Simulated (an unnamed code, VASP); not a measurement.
# MgO (Periclase) in two plane-wave programs, part 2 of 2

One calculation is typed for both programs; each brings its own data sets and cutoff. How far apart do they land?

VASP 6.6.1 and the unnamed code.

So far: Set-up; VASP: band structure, B3LYP; the unnamed code: band structure, B3LYP.

The database entry behind the starting cell differs from later determinations by our own check (about 0.1 % long), so it need not match the best structure at ambient conditions.

## Step 4: Side by side

Known differences besides the PAW data sets themselves: exact exchange at q = 0 is treated differently, which shows on coarse meshes; VASP keeps PBE cores, the unnamed code makes them for the functional; the data sets hold 16 valence electrons in the unnamed code (default PAW (the set named soft_2) files) and 8 in VASP; the cutoff is 420 eV in the unnamed code and 520 eV in VASP; VASP's log shows a relativistic correction to its local exchange, the unnamed code's none; VASP takes a coarser grid for exact exchange (PRECFOCK = Fast). Total energies have different zeros and are not compared.

The two programs side by side:

```
                     quantity  unnamed  VASP  difference
gap over the path points (eV)   6.962  6.938      +0.024
```

Levels at points of the path, from each program's valence-band top (eV; 3 filled, then empty):

```
k (reciprocal lattice)                        unnamed                           VASP
     0.000 0.000 0.000      0.00 0.00 0.00 6.96 18.12      0.00 0.00 0.00 6.94 18.14
     0.500 0.000 0.500  -4.20 -1.42 -1.42 11.47 12.18  -4.23 -1.43 -1.43 11.47 12.12
     0.500 0.200 0.700  -3.43 -2.60 -1.81 13.45 14.11  -3.45 -2.62 -1.81 13.44 14.06
     0.400 0.350 0.750  -3.57 -2.79 -1.26 12.57 14.11  -3.59 -2.80 -1.27 12.55 14.06
     0.150 0.150 0.300   -2.38 -0.79 -0.28 9.59 14.88   -2.38 -0.79 -0.28 9.57 14.88
     0.200 0.200 0.200   -1.99 -0.25 -0.25 8.81 15.48   -2.00 -0.25 -0.25 8.79 15.48
     0.550 0.400 0.550  -4.45 -1.45 -0.83 11.23 14.96  -4.46 -1.45 -0.83 11.21 14.94
     0.600 0.250 0.650  -3.57 -2.79 -1.26 12.57 14.11  -3.59 -2.80 -1.27 12.55 14.06
     0.500 0.250 0.750  -3.04 -3.04 -1.85 14.14 14.14  -3.06 -3.06 -1.85 14.14 14.14
     0.500 0.500 0.500  -4.77 -0.69 -0.69 10.25 15.18  -4.78 -0.69 -0.69 10.23 15.17
```

Among the levels compared (up to four filled and three empty ones at each point), filled levels agree within 31 meV and empty ones within 55 meV.

## Step 5: VASP: band structure, PBE-EpsX

The same path points are solved in both programs, so levels can be compared one by one.

Input file INCAR:

```
SYSTEM = MgO
PREC = Accurate
ENCUT = 520
EDIFF = 1E-06
NELM = 100
ISMEAR = 0
SIGMA = 0.02
LREAL = .FALSE.
ALGO = Normal
LHFCALC = .TRUE.
AEXX = 0.319
GGA = PE
LASPH = .TRUE.
NBANDS = 10
PRECFOCK = Fast
HFRCUT = -1
LORBIT = 11
LWAVE = .FALSE.
LCHARG = .FALSE.
KPAR = 4
```

Input file POSCAR:

```
MgO
1.0
    0.0000000000      2.1085000000      2.1085000000
    2.1085000000      0.0000000000      2.1085000000
    2.1085000000      2.1085000000      0.0000000000
Mg O
1 1
Direct
    0.0000000000      0.0000000000      0.0000000000
    0.5000000000      0.5000000000      0.5000000000
```

Input file KPOINTS:

```
Automatic mesh
0
Gamma
6 6 6
0 0 0
```

Input file KPOINTS_OPT:

```
Line mode
6
Line-mode
Reciprocal
  0.00000000   0.00000000   0.00000000 GAMMA
  0.50000000   0.00000000   0.50000000 X

  0.50000000   0.00000000   0.50000000 X
  0.50000000   0.25000000   0.75000000 W

  0.50000000   0.25000000   0.75000000 W
  0.37500000   0.37500000   0.75000000 K

  0.37500000   0.37500000   0.75000000 K
  0.00000000   0.00000000   0.00000000 GAMMA

  0.00000000   0.00000000   0.00000000 GAMMA
  0.50000000   0.50000000   0.50000000 L

  0.50000000   0.50000000   0.50000000 L
  0.62500000   0.25000000   0.62500000 U

  0.62500000   0.25000000   0.62500000 U
  0.50000000   0.25000000   0.75000000 W

  0.50000000   0.25000000   0.75000000 W
  0.50000000   0.50000000   0.50000000 L

  0.50000000   0.50000000   0.50000000 L
  0.37500000   0.37500000   0.75000000 K

  0.62500000   0.25000000   0.62500000 U
  0.50000000   0.00000000   0.50000000 X
```

The projector-augmented-wave data sets are Mg and O (PBE family, release 64).

Run with:

```
$ mpirun -np 4 vasp_std
```

Numbers of over 12 decimals in the logs are rounded to 6 here.

Output:

```text
[banner, memory and clock lines left out]
running    4 mpi-ranks, on    1 nodes
[...]
LDA part: xc-table for (Slater+PW92), standard interpolation
 found WAVECAR, reading the header
 POSCAR, INCAR and KPOINTS ok, starting setup
[...]
HFRCUT set to (new)   9.887929
 reading WAVECAR
 the WAVECAR file was read successfully
 initial charge from wavefunction
 entering main loop
       N       E                     dE             d eps       ncg     rms          rms(c)
DAV:   1    -0.155842811190E+02   -0.15584E+02   -0.51561E-01   320   0.509E+00    0.343E-01
DAV:   2    -0.155889908421E+02   -0.47097E-02   -0.74236E-03   336   0.643E-01    0.250E-01
DAV:   3    -0.155880847364E+02    0.90611E-03   -0.94150E-04   336   0.202E-01    0.162E-01
DAV:   4    -0.155878335787E+02    0.25116E-03   -0.22687E-04   326   0.101E-01    0.103E-01
[...]
DAV:   8    -0.155876905064E+02    0.36030E-05   -0.15569E-06   292   0.130E-02    0.110E-02
DAV:   9    -0.155876893317E+02    0.11747E-05   -0.63274E-07   160   0.799E-03    0.663E-03
DAV:  10    -0.155876889464E+02    0.38535E-06   -0.21957E-07   160   0.548E-03
   1 F= -.15587689E+02 E0= -.15587689E+02  d E =-.171104E-11
 Start KPOINTS_OPT (optional k-point list driver)
k-point batch [1-16\60]
       N       E                     dE             ncg
DAV:   1    -0.145870400967E+03   -0.53164E+04      384
DAV:   2    -0.633035736716E+03   -0.48717E+03      362
DAV:   3    -0.648337345015E+03   -0.15302E+02      366
DAV:   4    -0.648468759587E+03   -0.13141E+00      360
DAV:   5    -0.648469108005E+03   -0.34842E-03      360
DAV:   6    -0.648469109307E+03   -0.13025E-05      370
DAV:   7    -0.648469109313E+03   -0.58055E-08      274
[...]
k-point batch [49-60\60]
       N       E                     dE             ncg
DAV:   1     0.136715426735E+04   -0.46293E+04      264
DAV:   2     0.975650576680E+03   -0.39150E+03      286
DAV:   3     0.962737483819E+03   -0.12913E+02      276
DAV:   4     0.962619073409E+03   -0.11841E+00      274
DAV:   5     0.962618774442E+03   -0.29897E-03      290
DAV:   6     0.962618773305E+03   -0.11367E-05      278
DAV:   7     0.962618773300E+03   -0.48781E-08      240
```

Parts of OUTCAR (step 5):

```text
 POSITION                                       TOTAL-FORCE (eV/Angst)
 -----------------------------------------------------------------------------------
      0.00000      0.00000      0.00000         0.000000      0.000000      0.000000
      2.10850      2.10850      2.10850         0.000000      0.000000     -0.000000
 -----------------------------------------------------------------------------------
    total drift:                                0.000000      0.000000      0.000000

  FREE ENERGIE OF THE ION-ELECTRON SYSTEM (eV)
  ---------------------------------------------------
  free  energy   TOTEN  =       -15.5876889464 eV

  energy  without entropy=      -15.5876889464  energy(sigma->0) =      -15.58768895

[... 2 parts as in an earlier step ...]

[... 1 further part left out ...]
[key lines of the parts left out:]
E-fermi :   1.1451
```

## Step 6: unnamed code: band structure, PBE-EpsX

The same cell, functional, mesh and smearing now go to the unnamed code, which takes its cutoff from its data sets.

Input file input.yaml:

```yaml
crystal:
  lattice:
    - [0.0, 2.1085, 2.1085]
    - [2.1085, 0.0, 2.1085]
    - [2.1085, 2.1085, 0.0]
  atoms:
    - { symbol: Mg, position: [0.0, 0.0, 0.0] }
    - { symbol: O, position: [0.5, 0.5, 0.5] }
hamiltonian:
  xc: { exchange: pbe, correlation: pbe, exx: { coeff: 0.319 } }
  pseudopotentials: { kind: paw }
kpoints:
  mp_grid: { grid: [6, 6, 6] }
  band_path:
    path:
      - [0.0, 0.0, 0.0]
      - [0.5, 0.0, 0.5]
      - [0.5, 0.2, 0.7]
      - [0.4, 0.35, 0.75]
      - [0.15, 0.15, 0.3]
      - [0.2, 0.2, 0.2]
      - [0.55, 0.4, 0.55]
      - [0.6, 0.25, 0.65]
      - [0.5, 0.25, 0.75]
      - [0.5, 0.5, 0.5]
      - [0.375, 0.375, 0.75]
      - [0.5, 0.0, 0.5]
    npoints: 1
scf:
  occupations: { method: gaussian, width: 0.02 }
  n_extra_bands: 7
output:
  forces: true
  stress: true
  eigenvalues: true
```

Run with:

```
$ dft run input.yaml --threads 4 --pin off --max-ram 9216MiB --backend cpu --events-out ev --progress --plain --runs-dir out
```

Output:

```text
[...]
Crystal: 2 atoms, lattice volume = 18.748 Å³
Basis set: ecut = 420 eV, 339 PW (Γ), exchange–correlation on 40×40×40 points (8 copies of the dense FFT grid, shifted against one another)
Bands: 15, of which v1, the nominal top of the filled ones, is band 8 counted from 1 (7 counted from 0)
Symmetry: 48 space group operations
[...]
k-points: 16 of 216
[...]
--- Band table (eV; the first three rows and the last of 16) ---
  k-point 0: bands = [... 4 lower, -13.2679, 5.9829, 5.9829, 5.9829, 13.8735, 25.2938, 25.2938, 25.2938, ... 3 higher]
  k-point 1: bands = [... 4 lower, -12.9586, 4.3978, 5.7873, 5.7873, 15.3621, 22.9020, 25.9116, 25.9116, ... 3 higher]
  k-point 2: bands = [... 4 lower, -12.2679, 2.0140, 5.4231, 5.4231, 16.9457, 21.9588, 26.1772, 26.1772, ... 3 higher]
  k-point 15: bands = [... 4 lower, -11.5883, 2.1088, 3.5384, 4.1557, 19.8947, 20.9692, 22.1780, 26.3212, ... 3 higher]
[key lines of the parts left out:]
Free energy (F): -2494.743548 eV
Fermi energy:    9.928166 eV
P = ⅓ Tr σ = -3.2657 GPa (-32.657 kbar)
```

Wall time 7.7 s (4 threads of Arm Neoverse V2, shared host); peak memory 0.54 GiB.

## Step 7: Side by side

The two programs side by side:

```
                     quantity  unnamed  VASP  difference
gap over the path points (eV)   7.891  7.843      +0.048
```

Levels at points of the path, from each program's valence-band top (eV; 3 filled, then empty):

```
k (reciprocal lattice)                        unnamed                           VASP
     0.000 0.000 0.000      0.00 0.00 0.00 7.89 19.31      0.00 0.00 0.00 7.84 19.28
     0.500 0.000 0.500  -4.45 -1.50 -1.50 12.32 13.43  -4.48 -1.51 -1.51 12.30 13.33
     0.500 0.200 0.700  -3.63 -2.76 -1.89 14.44 15.46  -3.66 -2.77 -1.90 14.42 15.36
     0.400 0.350 0.750  -3.78 -2.94 -1.33 13.54 15.42  -3.81 -2.95 -1.34 13.51 15.34
     0.150 0.150 0.300  -2.50 -0.83 -0.29 10.63 15.87  -2.51 -0.83 -0.29 10.58 15.85
     0.200 0.200 0.200   -2.09 -0.27 -0.27 9.81 16.50   -2.10 -0.27 -0.27 9.77 16.48
     0.550 0.400 0.550  -4.68 -1.53 -0.87 12.17 16.21  -4.70 -1.54 -0.88 12.14 16.18
     0.600 0.250 0.650  -3.78 -2.94 -1.33 13.54 15.42  -3.81 -2.95 -1.34 13.51 15.34
     0.500 0.250 0.750  -3.22 -3.22 -1.93 15.19 15.19  -3.24 -3.24 -1.94 15.18 15.18
     0.500 0.500 0.500  -5.01 -0.73 -0.73 11.14 16.48  -5.03 -0.73 -0.73 11.11 16.44
```

Among the levels compared (up to four filled and three empty ones at each point), filled levels agree within 32 meV and empty ones within 104 meV.

## Step 8: Results

* difference in gap over the path points (band structure, B3LYP): 0.024 eV
* difference in gap over the path points (band structure, PBE-EpsX): 0.048 eV

The difference in gap over the path points is 0.048 eV (band structure, PBE-EpsX), within the 0.08 eV picked in this series as the mark of a large difference. How closely two codes agree says nothing of how well the functional describes the real material.

[Lines on the potential files, build, host, timing and source positions are cut from VASP's logs without a mark.]

[Logs are printed without paths, hosts, clocks, repeated set-up lines and the standing remarks that a program may print on its own settings, such as how far it seeks lower states.]

[Hosts, paths, dates, database ids (printed as entryN), source tags and the programs' standing remarks are cut or masked in the printed files.]
